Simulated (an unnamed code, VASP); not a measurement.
# Two plane-wave programs on AlAg

File INCAR:

```
  PREC = Accurate
  ENCUT = 520
  EDIFF = 1E-6
  ISMEAR = 1
  SIGMA = 0.3
  LREAL = False
  LASPH = True
  NELM = 100
  ALGO = Fast
  ISIF = 2
  LWAVE = False
  LCHARG = False
  GGA = CA
  NBANDS = 14
```

The input KPOINTS:

```
Automatic mesh
0
Gamma
  9 9 5
```

File POSCAR:

```
AlAg
1.0
    2.9263870000      0.0731596750      0.0731596750
   -1.3998348750      2.4977451750      0.0267783000
    0.1106901000      0.1106901000      4.4276040000
Al Ag
1 1
Direct
    0.0000000000      0.0000000000      0.5000000000
    0.6666666667      0.3333333333      0.0000000000
```

Input for the unnamed code:

```yaml
crystal:
  lattice:
    - [2.926387, 0.07315967500000001, 0.07315967500000001]
    - [-1.399834875, 2.497745175, 0.026778299999999998]
    - [0.1106901, 0.1106901, 4.427604]
  atoms:
    - { symbol: Al, position: [0.0, 0.0, 0.5] }
    - { symbol: Ag, position: [0.6666666666666666, 0.3333333333333333, 0.0] }
accuracy: low
basis:
  ecutwfc: 520.0
kpoints:
  mp_grid:
    grid: [9, 9, 5]
hamiltonian:
  xc: lda
scf:
  occupations:
    method: methfessel_paxton
    width: 0.3
  initial_density:
    normalization: atom
output:
  stress: true
```

The cell comes from a database or a generator and needn't be the stable form of this composition.

Alike in both runs: task single point; functional LDA; k mesh 9 × 9 × 5; occupations methfessel-paxton of order 1, width 0.3 eV; no spin polarisation.

```csv
,VASP,unnamed code
version,VASP 6.6.1,unnamed code
potentials or method,"VASP PAW LDA potentials, release 64 (Al, Ag)","plane waves, PAW"
plane-wave cutoff (eV),520,520
valence electrons in the cell,14,22
```

|  | VASP | unnamed code | unnamed code less VASP |
| --- | --- | --- | --- |
| pressure (GPa) | -4.1 | -4.3 | -0.18 |
| largest component of the traceless stress (GPa) | 2.63 | 2.77 | +0.139 |

The two sets of potentials don't hold the same shells in valence.
